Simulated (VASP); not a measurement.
# CdO (Monteponite): relaxed cell and zone-centre modes, part 2 of 2

What lattice and vibrations does CdO (Monteponite) have at one level of theory? The starting structure is a measured crystal structure from the Crystallography Open Database. All runs use PBEsol.

VASP 6.6.1.

So far. Step 2 (Relaxation): The relaxed cell holds 13.027 Å³ an atom, with a = 4.706 Å (+0.2 % against the database cell). Pressures at 0.985 and 1.015 times this volume, from two more relaxations that aren't shown, give a bulk modulus of 145.7 GPa. Step 3 (Modes of the relaxed cell): The zone-centre modes at 13.027 Å³ an atom are T1u 260.3 cm⁻¹.

### Step 4. Modes at 0.97 of that volume

Level of this step: PBEsol; plane waves and PAW (Cd, O) (VASP).

Shape and positions were first relaxed at this volume, in a run that isn't shown.

Contents of INCAR:

```
SYSTEM = CdO
PREC = Accurate
ENCUT = 560
EDIFF = 1E-08
NELM = 100
ISMEAR = 0
SIGMA = 0.05
LREAL = .FALSE.
ALGO = Normal
GGA = PS
NBANDS = 15
LORBIT = 11
LWAVE = .FALSE.
LCHARG = .FALSE.
KPAR = 4
IBRION = 8
ISIF = 2
```

Contents of POSCAR:

```
CdO
1.0
    0.0000000000      2.3291864290      2.3291864290
    2.3291864290      0.0000000000      2.3291864290
    2.3291864290      2.3291864290      0.0000000000
Cd O
1 1
Direct
    0.0000000000      0.0000000000      0.0000000000
    0.5000000000      0.5000000000      0.5000000000
```

Contents of KPOINTS:

```
Automatic mesh
0
Gamma
16 16 16
0 0 0
```

The projector-augmented-wave data sets are Cd and O (PBE family, release 64).

The run is started by

```bash
$ mpirun -np 4 vasp_std
```

The program printed:

```text
[... set-up lines as in an earlier step ...]
 entering main loop
       N       E                     dE             d eps       ncg     rms          rms(c)
DAV:   1     0.120276001525E+03    0.12028E+03   -0.10995E+04  4598   0.131E+03
DAV:   2    -0.650604875135E+01   -0.12678E+03   -0.11603E+03  4952   0.311E+02
DAV:   3    -0.100478670800E+02   -0.35418E+01   -0.35351E+01  5141   0.574E+01
DAV:   4    -0.100562779080E+02   -0.84108E-02   -0.84107E-02  5351   0.274E+00
[...]
DAV:  14    -0.849180481732E+01    0.65636E-07   -0.57298E-08  5204   0.245E-03    0.418E-04
DAV:  15    -0.849180480728E+01    0.10044E-07   -0.12901E-09  2630   0.369E-04    0.119E-04
DAV:  16    -0.849180480910E+01   -0.18201E-08   -0.27321E-10  2497   0.163E-04
   1 F= -.84918048E+01 E0= -.84917223E+01  d E =-.165000E-03
 Linear response reoptimize wavefunctions to high precision
DAV:   1    -0.849180480942E+01   -0.32287E-09   -0.17486E-11  2791   0.432E-05
DAV:   2    -0.849180480943E+01   -0.13188E-10   -0.13079E-12  2455   0.111E-05
 Linear response DOF=           2
 Linear response progress:
[...]
RMM:  10    -0.425232965855E+00    0.17840E-06    0.10165E-09 17876   0.322E-05    0.814E-06
RMM:  11    -0.425232988777E+00   -0.22922E-07    0.13144E-09 17600   0.164E-05    0.370E-07
RMM:  12    -0.425232989406E+00   -0.62859E-09    0.20995E-09 11734   0.826E-06    0.134E-07
 first order change of Fermi-energy  -0.43341E-03
 force on displaced ion       1 direction 1 :  -4.213   0.000   0.000
 Linear response progress:
  Degree of freedom:   2/  2
       N       E                     dE             d eps       ncg     rms          rms(c)
RMM:   1    -0.358021955241E+00   -0.35802E+00    0.34674E-01 20555   0.361E+00
RMM:   2    -0.356281518638E+00    0.17404E-02   -0.21207E-03 15806   0.421E-01    0.939E-02
RMM:   3    -0.357133410273E+00   -0.85189E-03   -0.16103E-04 15679   0.895E-02    0.526E-02
RMM:   4    -0.358251849903E+00   -0.11184E-02   -0.15725E-04 15748   0.885E-02    0.133E-02
[...]
RMM:   9    -0.358229441721E+00    0.50003E-06   -0.12630E-09 17538   0.781E-05    0.190E-05
RMM:  10    -0.358229263387E+00    0.17833E-06   -0.12352E-09 17037   0.313E-05    0.696E-06
RMM:  11    -0.358229270244E+00   -0.68572E-08   -0.14882E-09 14964   0.120E-05    0.563E-07
 first order change of Fermi-energy   0.17339E-02
 force on displaced ion       2 direction 1 :  -4.190   0.000   0.000
 Linear response finished
```

The job ended after 80 s (4 MPI ranks of Intel Xeon Platinum 8488C (Sapphire Rapids), shared host; peak memory 1.7 GiB; 5.2 min of CPU time).

Parts of OUTCAR (step 4):

```text
  Total        0.7576673      0.7576673      0.7576673     -0.0000000      0.0000000      0.0000000
  in kB       48.0337353     48.0337353     48.0337353     -0.0000000      0.0000000      0.0000000
  external PRESSURE =      48.0337353 kB  Pullay stress =       0.0000000 kB

 POSITION                                       TOTAL-FORCE (eV/Angst)
 -----------------------------------------------------------------------------------
      0.00000      0.00000      0.00000        -0.000000     -0.000000     -0.000000
      2.32919      2.32919      2.32919         0.000000      0.000000      0.000000
 -----------------------------------------------------------------------------------
    total drift:                                0.000000      0.000000      0.000000

[... 1 part as in an earlier step ...]

[... 1 further part left out ...]
```

The zone-centre modes at 12.636 Å³ an atom are T1u 285.3 cm⁻¹.

### Step 5. Modes at 1.03 of that volume

Shape and positions were first relaxed at this volume, in a run that isn't shown.

INCAR is that of step 4.

Contents of POSCAR:

```
CdO
1.0
    0.0000000000      2.3762533812      2.3762533812
    2.3762533812      0.0000000000      2.3762533812
    2.3762533812      2.3762533812      0.0000000000
Cd O
1 1
Direct
    0.0000000000      0.0000000000      0.0000000000
    0.5000000000      0.5000000000      0.5000000000
```

KPOINTS is that of step 4.

The run is started by

```bash
$ mpirun -np 4 vasp_std
```

The program printed:

```text
[... set-up lines as in an earlier step ...]
 entering main loop
       N       E                     dE             d eps       ncg     rms          rms(c)
DAV:   1     0.118173474179E+03    0.11817E+03   -0.10954E+04  4613   0.130E+03
DAV:   2    -0.631470433384E+01   -0.12449E+03   -0.11421E+03  5001   0.305E+02
DAV:   3    -0.100668504992E+02   -0.37521E+01   -0.37451E+01  5092   0.585E+01
DAV:   4    -0.100764216787E+02   -0.95712E-02   -0.95710E-02  5435   0.290E+00
[...]
DAV:  13    -0.849554321827E+01    0.10091E-06   -0.28499E-07  4896   0.655E-03    0.123E-03
DAV:  14    -0.849554317284E+01    0.45435E-07   -0.58299E-08  5204   0.235E-03    0.469E-04
DAV:  15    -0.849554317432E+01   -0.14848E-08   -0.26531E-09  2672   0.502E-04
   1 F= -.84955432E+01 E0= -.84954131E+01  d E =-.260120E-03
 Linear response reoptimize wavefunctions to high precision
DAV:   1    -0.849554317259E+01    0.17283E-08   -0.11022E-10  2882   0.121E-04
DAV:   2    -0.849554317258E+01    0.13188E-10   -0.34732E-12  2483   0.194E-05
 Linear response DOF=           2
 Linear response progress:
[...]
RMM:  10    -0.426248122957E+00    0.16291E-06   -0.79323E-09 18091   0.484E-05    0.759E-06
RMM:  11    -0.426248145203E+00   -0.22245E-07   -0.78521E-09 17470   0.354E-05    0.273E-07
RMM:  12    -0.426248146196E+00   -0.99374E-09   -0.79058E-09 10545   0.279E-05    0.189E-07
 first order change of Fermi-energy  -0.44026E-03
 force on displaced ion       1 direction 1 :  -2.821   0.000   0.000
 Linear response progress:
  Degree of freedom:   2/  2
       N       E                     dE             d eps       ncg     rms          rms(c)
RMM:   1    -0.358434237088E+00   -0.35843E+00    0.33789E-01 20501   0.353E+00
RMM:   2    -0.356759633403E+00    0.16746E-02   -0.20075E-03 15717   0.401E-01    0.890E-02
RMM:   3    -0.357534394815E+00   -0.77476E-03   -0.14749E-04 15809   0.847E-02    0.507E-02
RMM:   4    -0.358576841529E+00   -0.10424E-02   -0.14531E-04 15689   0.846E-02    0.125E-02
[...]
RMM:  10    -0.358540183399E+00    0.11576E-06   -0.84094E-09 16992   0.402E-05    0.549E-06
RMM:  11    -0.358540194352E+00   -0.10953E-07   -0.10179E-08 14729   0.268E-05    0.629E-07
RMM:  12    -0.358540192851E+00    0.15009E-08   -0.16996E-08  7496   0.227E-05    0.235E-07
 first order change of Fermi-energy   0.18788E-02
 force on displaced ion       2 direction 1 :  -2.844   0.000   0.000
 Linear response finished
```

Elapsed: 83 s, on 4 MPI ranks; peak memory 1.8 GiB; 5.4 min of CPU time.

From OUTCAR (step 5):

```text
  Total       -0.6662606     -0.6662606     -0.6662606     -0.0000000     -0.0000000      0.0000000
  in kB      -39.7783244    -39.7783244    -39.7783244     -0.0000000     -0.0000000      0.0000000
  external PRESSURE =     -39.7783244 kB  Pullay stress =       0.0000000 kB

 POSITION                                       TOTAL-FORCE (eV/Angst)
 -----------------------------------------------------------------------------------
      0.00000      0.00000      0.00000         0.000000     -0.000000      0.000000
      2.37625      2.37625      2.37625        -0.000000      0.000000     -0.000000
 -----------------------------------------------------------------------------------
    total drift:                                0.000000      0.000000      0.000000

[... 1 part as in an earlier step ...]

[... 1 further part left out ...]
```

The zone-centre modes at 13.418 Å³ an atom are T1u 234.8 cm⁻¹.

### Step 6. All runs side by side

| run | volume (Å³/atom) | T1u | core minutes |
| --- | --- | --- | --- |
| relaxation | 13.027 | - | 0.427 |
| modes of the relaxed cell | 13.027 | 260.3 | 5.4 |
| modes at 0.97 of that volume | 12.636 | 285.3 | 5.33 |
| modes at 1.03 of that volume | 13.418 | 234.8 | 5.53 |

Modes are in cm⁻¹, degenerate ones as one, matched by symmetry and order. A number in brackets counts the listed modes of one symmetry from the lowest. The symmetry labels come from an automatic analysis and can be wrong where levels nearly coincide. Core minutes are wall time times ranks of the run shown, on a shared host.

### Step 7. Summary of results

| Property | Result |
| --- | --- |
| relaxed volume | 13.03 Å³/atom |
| bulk modulus from two volumes | 146 GPa |
| mode T1u | 260.3 cm⁻¹ |
| Grüneisen parameter of T1u | 3.24 |

At the PBEsol level CdO (Monteponite) relaxes to 13.03 Å³ an atom. The mode Grüneisen parameters, from the cells at 0.97 and 1.03 of the volume, come to 3.24 (T1u). At a gap this small, or none, the modes can hang strongly on the k mesh, which isn't tested here. The frequencies are harmonic; if the crystal really has a gap, the splitting of its polar modes by their long-range field is missing too. All values are for a static lattice. Further runs on this material are not shown.

[Lines on the potential files, build, host, timing and source positions are cut from VASP's logs without a mark.]

[Logs are printed without paths, hosts, clocks, repeated set-up lines and the standing remarks that a program may print on its own settings, such as how far it seeks lower states.]

[Hosts, paths, dates, database ids (printed as entryN), source tags and the programs' standing remarks are cut or masked in the printed files.]
